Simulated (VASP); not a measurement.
# BiPbIO2 (I4mm) in VASP: single point with PBE+D3(BJ)

Aim: the single point of BiPbIO2 with PBE+D3(BJ).

All numbers are computed with VASP 6.6.1; they aren't measurements. Logs are shortened: lines on timing, memory, paths and dates and some standing lists are left out, and cuts for length are marked.

## Step 1: Starting point

It takes space group I4mm (No. 107, tetragonal). Conventional cell: a = 4.073 Å, b = 4.073 Å, c = 13.883 Å, α = 90.00°, β = 90.00°, γ = 90.00°. Bi (site symmetry 4mm) has 4 O at 2.31 Å as nearest neighbours. Pb (site symmetry 4mm) is surrounded by 4 O at 2.44 Å. I (site symmetry 4mm) has 4 Bi at 3.63 Å and 4 Pb at 3.69 Å and 4 O at 3.87 Å and 4 I at 4.07 Å as nearest neighbours. O (site symmetry 2mm) has 2 Bi at 2.31 Å and 2 Pb at 2.44 Å as nearest neighbours.

The cell comes from a database or a generator and needn't be the stable form of this composition.

## Step 2: Single point, PBE+D3(BJ)

INCAR reads:

```
SYSTEM = BiPbIO2
PREC     = Accurate       ! precision mode
ENCUT    = 520            ! plane-wave cutoff, eV
EDIFF    = 1E-6           ! SCF threshold, eV
ISMEAR   = 0              ! smearing method
SIGMA    = 0.05           ! smearing width, eV
LREAL    = .FALSE.        ! projectors in reciprocal space
LASPH    = .TRUE.         ! aspherical terms in the spheres
NELM     = 100            ! most SCF steps
ALGO     = Fast           ! electronic algorithm
ISIF     = 2              ! what is computed and relaxed
LWAVE    = .FALSE.        ! write WAVECAR
LCHARG   = .FALSE.        ! write CHGCAR
GGA      = PE             ! functional
IVDW     = 12             ! dispersion correction
NBANDS   = 32             ! bands
```

KPOINTS reads:

```
Automatic mesh
0
G
  10 10 10
  0 0 0
```

POSCAR reads:

```
BiPbIO2
1.0
   -2.0367310000      2.0367310000      6.9416400000
    2.0367310000     -2.0367310000      6.9416400000
    2.0367310000      2.0367310000     -6.9416400000
Bi Pb I O
1 1 1 2
Direct
    0.3342220000      0.3342220000      0.0000000000
    0.6595680000      0.6595680000      0.0000000000
    0.9933470000      0.9933470000      0.0000000000
    0.7564310000      0.2564310000      0.5000000000
    0.2564310000      0.7564310000      0.5000000000
```

Potentials or basis: VASP PAW PBE potentials, release 64 (Bi_d, Pb_d, I, O).

Command:

```
$ cat potpaw_PBE.64/Bi_d/POTCAR potpaw_PBE.64/Pb_d/POTCAR potpaw_PBE.64/I/POTCAR potpaw_PBE.64/O/POTCAR > POTCAR
$ mpirun -np 1 vasp_std > vasp.out
```

OUTCAR:

```text
SYSTEM = BiPbIO2
   PREC = Accurate
   ENCUT = 520
   EDIFF = 1E-6
   ISMEAR = 0
   LREAL = .FALSE.
   LASPH = .TRUE.
   NELM = 100
   ISIF = 2
   GGA = PE
   IVDW = 12
 IVDW          = 12

 ion  position               nearest neighbor table
   1  0.334  0.334  0.000-   4 2.31   5 2.31   5 2.31   4 2.31   3 3.63   3 3.63   3 3.63   3 3.63
                             2 3.77   2 3.77   2 3.77   2 3.77
   2  0.660  0.660  0.000-   4 2.44   5 2.44   5 2.44   4 2.44   3 3.69   3 3.69   3 3.69   3 3.69
                             1 3.77   1 3.77   1 3.77   1 3.77
   3  0.993  0.993  0.000-   1 3.63   1 3.63   1 3.63   1 3.63   2 3.69   2 3.69   2 3.69   2 3.69

   4  0.756  0.256  0.500-   1 2.31   1 2.31   2 2.44   2 2.44
   5  0.256  0.756  0.500-   1 2.31   1 2.31   2 2.44   2 2.44

  LATTYP: Found a body centered tetragonal cell.
 ALAT       =     4.0734620000
 C/A-ratio  =     3.4082262213

  Lattice vectors:

 A1 = (  -2.0367310000,   2.0367310000,   6.9416400000)
 A2 = (   2.0367310000,  -2.0367310000,   6.9416400000)
 A3 = (   2.0367310000,   2.0367310000,  -6.9416400000)

Analysis of symmetry for initial positions (statically):
=====================================================================
 Subroutine PRICEL returns:
 Original cell was already a primitive cell.

 Routine SETGRP: Setting up the symmetry group for a
 body centered tetragonal supercell.

 Subroutine GETGRP returns: Found  8 space group operations
 (whereof  8 operations were pure point group operations)
 out of a pool of 16 trial point group operations.

The static configuration has the point symmetry C_4v.

Analysis of symmetry for dynamics (positions and initial velocities):
=====================================================================
 Subroutine PRICEL returns:
 Original cell was already a primitive cell.

 Routine SETGRP: Setting up the symmetry group for a
 body centered tetragonal supercell.

 Subroutine GETGRP returns: Found  8 space group operations
 (whereof  8 operations were pure point group operations)
 out of a pool of 16 trial point group operations.

The dynamic configuration has the point symmetry C_4v.

 Subroutine INISYM returns: Found  8 space group operations
 (whereof  8 operations are pure point group operations),
 and found     1 'primitive' translations

----------------------------------------------------------------------------------------

                                     Primitive cell

  volume of cell :     115.1833

  direct lattice vectors                    reciprocal lattice vectors
    -2.036731000  2.036731000  6.941640000     0.000000000  0.245491427  0.072029088
     2.036731000 -2.036731000  6.941640000     0.245491427  0.000000000  0.072029088
     2.036731000  2.036731000 -6.941640000     0.245491427  0.245491427  0.000000000

  length of vectors
     7.515511441  7.515511441  7.515511441     0.255840244  0.255840244  0.347177306

  position of ions in fractional coordinates (direct lattice)
     0.334222000  0.334222000  0.000000000
     0.659568000  0.659568000  0.000000000
     0.993347000  0.993347000  0.000000000
     0.756431000  0.256431000  0.500000000
     0.256431000  0.756431000  0.500000000

  ion indices of the primitive-cell ions
   primitive index   ion index
                 1           1
                 2           2
                 3           3
                 4           4
                 5           5

----------------------------------------------------------------------------------------

 KPOINTS: Automatic mesh

Automatic generation of k-mesh.
 Grid dimensions read from file:
 generate k-points for:   10   10   10

 Generating k-lattice:

  Cartesian coordinates                     Fractional coordinates (reciprocal lattice)
     0.000000000  0.024549143  0.007202909     0.100000000  0.000000000  0.000000000
     0.024549143  0.000000000  0.007202909     0.000000000  0.100000000  0.000000000
     0.024549143  0.024549143  0.000000000     0.000000000  0.000000000  0.100000000

  Length of vectors
     0.025584024  0.025584024  0.034717731

  Shift w.r.t. Gamma in fractional coordinates (k-lattice)
     0.000000000  0.000000000  0.000000000

 Subroutine IBZKPT returns following result:
 ===========================================

 Found    102 irreducible k-points:

 Following reciprocal coordinates:
            Coordinates               Weight
  0.000000  0.000000  0.000000      1.000000
  0.100000  0.000000  0.000000      8.000000
  0.200000  0.000000  0.000000      8.000000
  0.300000 -0.000000  0.000000      8.000000
  0.400000  0.000000  0.000000      8.000000
  0.500000 -0.000000  0.000000      4.000000
[... 16 lines left out ...]
  0.300000  0.300000  0.000000      8.000000
  0.400000  0.300000 -0.000000     16.000000
 [... further k-points ...]
   k-points           NKPTS =    102   k-points in BZ     NKDIM =    102   number of bands    NBANDS=     32
   number of dos      NEDOS =    301   number of ions     NIONS =      5
   total plane-waves  NPLWV = 175616
   dimension x,y,z NGX =    56 NGY =   56 NGZ =   56
   dimension x,y,z NGXF=   112 NGYF=  112 NGZF=  112
   ions per type =               1   1   1   2
   NGX,Y,Z   is equivalent  to a cutoff of  12.39, 12.39, 12.39 a.u.
   NGXF,Y,Z  is equivalent  to a cutoff of  24.77, 24.77, 24.77 a.u.
 SYSTEM =  BiPbIO2
   PREC   = accura    normal or accurate (medium, high low for compatibility)
   ISTART =      0    job   : 0-new  1-cont  2-samecut
   ICHARG =      2    charge: 1-file 2-atom 10-const
   ISPIN  =      1    spin polarized calculation?
   LNONCOLLINEAR =      F non collinear calculations
   LSORBIT =      F    spin-orbit coupling
   LASPH  =      T    aspherical Exc in radial PAW
   ENCUT  =  520.0 eV  38.22 Ry    6.18 a.u.  13.97 13.97 13.97*2*pi/ulx,y,z
   NELM   =    100;   NELMIN=  2; NELMDL= -5     # of ELM steps
   EDIFF  = 0.1E-05   stopping-criterion for ELM
   LREAL  =      F    real-space projection
   EDIFFG = 0.1E-04   stopping-criterion for IOM
   NSW    =      0    number of steps for IOM
   IBRION =     -1    ionic relax: 0-MD 1-quasi-New 2-CG
   NFREE  =      0    steps in history (QN), initial steepest desc. (CG)
   ISIF   =      2    stress and relaxation
   ISYM   =      2    0-nonsym 1-usesym 2-fastsym
   POTIM  = 0.5000    time-step for ionic-motion
   TEBEG  =    0.0;   TEEND  =   0.0 temperature during run
   PSTRESS=    0.0 pullay stress
   NELECT =      48.0000    total number of electrons
   NUPDOWN=      -1.0000    fix difference up-down
   EMIN   =  10.00;   EMAX   =-10.00  energy-range for DOS
   EFERMI =   0.00;   METHOD = LEGACY
   ISMEAR =     0;   SIGMA  =   0.05  broadening in eV -4-tet -1-fermi 0-gaus
   EFERMI_NEDOS =   21; number of points for ismear=-14 and -15
   IALGO  =     68    algorithm
   IMIX   =      4    mixing-type and parameters
     AMIX     =   0.40;   BMIX     =  1.00
     AMIX_MAG =   1.60;   BMIX_MAG =  1.00
  volume/ion in A,a.u.               =      23.04       155.46
  Fermi-wavevector in a.u.,A,eV,Ry     =   1.222809  2.310775 20.344286  1.495263
  Thomas-Fermi vector in A             =   2.357943
   LORBIT       =      0    0 simple, 1 ext, 2 COOP (PROOUT), +10 PAW based schemes
   GGA     = PE    functional components
   LHFCALC =     F    Hartree Fock is set to
   AEXX    =    0.0000 exact exchange contribution
   IVDW    =    12    specifies the selected vdW correction
   LEPSILON=     F    determine dielectric tensor
   LRPA    =     F    only Hartree local field effects (RPA)
 non-spin polarized calculation
 RMM-DIIS sequential band-by-band and
 Gauss-broadening in eV      SIGMA  =   0.05
  energy-cutoff  :      520.00
  volume of cell :      115.18
 maximum number of plane-waves:      3126
   NGX = 27   NGY = 27   NGZ = 27

 number of electron      48.0000004 magnetization

 Free energy of the ion-electron system (eV)
  ---------------------------------------------------
  ext. energy  EPLUGINS =         0.00000000
  ---------------------------------------------------
  free energy    TOTEN  =       -24.37431675 eV

  energy without entropy =      -24.37431675  energy(sigma->0) =      -24.37431675

 E-fermi :   5.0053     XC(G=0):  -9.6804

 val. band max:        4.7027690164   @ k =  -0.4000   0.5000   0.3000
 cond. band min:       6.4638601612   @ k =   0.0000   0.0000   0.0000
 fundamental gap:      1.7610911447
 Fermi energy:         5.0053266175

 k-point     1 :       0.0000    0.0000    0.0000
  band No.  band energies     occupation
      1     -17.6913      2.00000
      2     -17.6297      2.00000
      3     -17.6043      2.00000
      4     -17.6043      2.00000
      5     -17.5266      2.00000
      6     -13.2528      2.00000
[... 24 lines left out ...]
     31      11.0612      0.00000
     32      12.2195      0.00000

 k-point     2 :       0.1000    0.0000    0.0000
  band No.  band energies     occupation
      1     -17.6879      2.00000
      2     -17.6300      2.00000
      3     -17.6054      2.00000
      4     -17.6042      2.00000
      5     -17.5275      2.00000
      6     -13.2115      2.00000
[... 24 lines left out ...]
     31      11.3187      0.00000
     32      12.4354      0.00000

 k-point     3 :       0.2000    0.0000    0.0000
  band No.  band energies     occupation
      1     -17.6803      2.00000
      2     -17.6333      2.00000
      3     -17.6042      2.00000
      4     -17.6038      2.00000
      5     -17.5299      2.00000
      6     -13.0932      2.00000
[... 24 lines left out ...]
     31      11.8144      0.00000
     32      12.9713      0.00000

 k-point     4 :       0.3000   -0.0000    0.0000
  band No.  band energies     occupation
      1     -17.6742      2.00000
      2     -17.6402      2.00000
      3     -17.6034      2.00000
      4     -17.5965      2.00000
      5     -17.5329      2.00000
      6     -12.9154      2.00000
[... 24 lines left out ...]
     31      12.0012      0.00000
     32      13.9404      0.00000

 k-point     5 :       0.4000    0.0000    0.0000
  band No.  band energies     occupation
      1     -17.6728      2.00000
      2     -17.6452      2.00000
      3     -17.6030      2.00000
      4     -17.5872      2.00000
      5     -17.5354      2.00000
      6     -12.7111      2.00000
[... 584 lines left out ...]
     31      12.8223      0.00000
     32      13.7037      0.00000

 k-point    22 :      -0.2000    0.2000    0.0000
  band No.  band energies     occupation
      1     -17.6724      2.00000
      2     -17.6382      2.00000
      3     -17.6099      2.00000
      4     -17.5917      2.00000
      5     -17.5335      2.00000
      6     -12.9507      2.00000
[... 24 lines left out ...]
     31      13.0016      0.00000
     32      13.1515      0.00000

 k-point    23 :       0.3000    0.3000    0.0000
  band No.  band energies     occupation
      1     -17.6678      2.00000
      2     -17.6533      2.00000
      3     -17.6062      2.00000
      4     -17.5666      2.00000
      5     -17.5399      2.00000
      6     -12.6622      2.00000
[... 24 lines left out ...]
     31      12.8095      0.00000
     32      13.7356      0.00000

 k-point    24 :       0.4000    0.3000   -0.0000
  band No.  band energies     occupation
      1     -17.6697      2.00000
      2     -17.6582      2.00000
      3     -17.6043      2.00000
      4     -17.5537      2.00000
      5     -17.5426      2.00000
      6     -12.5169      2.00000
[... 24 lines left out ...]
     31      12.6428      0.00000
     32      13.8363      0.00000

 [... further k-points ...]

------------------------ aborting loop because EDIFF is reached ----------------------------------------

 Edisp (eV)   -1.42528

 E8    (eV) :    -0.6465

  FORCE on cell =-STRESS in cart. coord.  units (eV):
  Direction    XX          YY          ZZ          XY          YZ          ZX
  --------------------------------------------------------------------------------------
  -------------------------------------------------------------------------------------
  Total      -1.36864    -1.36864    -1.20557     0.00000     0.00000    -0.00000
  in kB     -19.03750   -19.03750   -16.76925     0.00000     0.00000    -0.00000
  external pressure =      -18.28 kB  Pullay stress =        0.00 kB

 VOLUME and BASIS-vectors are now :
 -----------------------------------------------------------------------------
  energy-cutoff  :      520.00
  volume of cell :      115.18
      direct lattice vectors                 reciprocal lattice vectors
    -2.036731000  2.036731000  6.941640000     0.000000000  0.245491427  0.072029088
     2.036731000 -2.036731000  6.941640000     0.245491427  0.000000000  0.072029088
     2.036731000  2.036731000 -6.941640000     0.245491427  0.245491427  0.000000000

 POSITION                                       TOTAL-FORCE (eV/Angst)
 -----------------------------------------------------------------------------------
      0.00000      0.00000      4.64010        -0.000000     -0.000000     -0.093663
      0.00000      0.00000      9.15697        -0.000000     -0.000000      0.121535
      0.00000      0.00000     13.79091         0.000000      0.000000     -0.063760
     -0.00000      2.03673      3.56010        -0.000000     -0.000000      0.017944
      2.03673     -0.00000      3.56010         0.000000      0.000000      0.017944
 -----------------------------------------------------------------------------------
    total drift:                               -0.000000     -0.000000      0.000129

  FREE ENERGIE OF THE ION-ELECTRON SYSTEM (eV)
  ---------------------------------------------------
  free  energy   TOTEN  =       -25.7995927967 eV

  energy  without entropy=      -25.7995927967  energy(sigma->0) =      -25.79959280
```

It took 10 min on 1 thread of Intel Xeon Platinum 8559C (Emerald Rapids), shared host; peak memory 0.68 GiB.

Results:

* Free energy: -25.7996 eV
* Pressure: -1.8 GPa
* Largest force: 0.122 eV/Å
* Band gap on the k mesh: 1.76 eV, indirect (least direct gap 2.20 eV)
* Dispersion energy per atom: -0.285 eV

Forces in eV/Å, atoms in the order of the input:
```
Bi   0.000  0.000 -0.094
Pb   0.000  0.000  0.122
I    0.000  0.000 -0.064
O    0.000  0.000  0.018
O    0.000  0.000  0.018
```

Levels at points of the mesh, in eV from the valence-band top:
| k point | band 21 | band 22 | band 23 | band 24 | band 25 | band 26 | band 27 | band 28 |
| --- | --- | --- | --- | --- | --- | --- | --- | --- |
| (0.00, 0.00, 0.00) | -1.48 | -0.52 | -0.52 | -0.44 | 1.76 | 4.49 | 5.18 | 5.18 |
| (0.50, 0.00, 0.00) | -1.26 | -1.04 | -0.18 | -0.07 | 3.50 | 4.19 | 4.98 | 5.14 |
| (0.50, 0.50, 0.00) | -1.69 | -1.17 | -0.96 | -0.61 | 2.06 | 3.72 | 4.20 | 4.34 |
| (0.50, 0.50, 0.50) | -1.32 | -0.40 | -0.40 | -0.39 | 1.88 | 3.94 | 4.33 | 4.33 |

Caveat: spin-orbit coupling is left out, which as a rule narrows the gap of such compounds by several tenths of an eV.
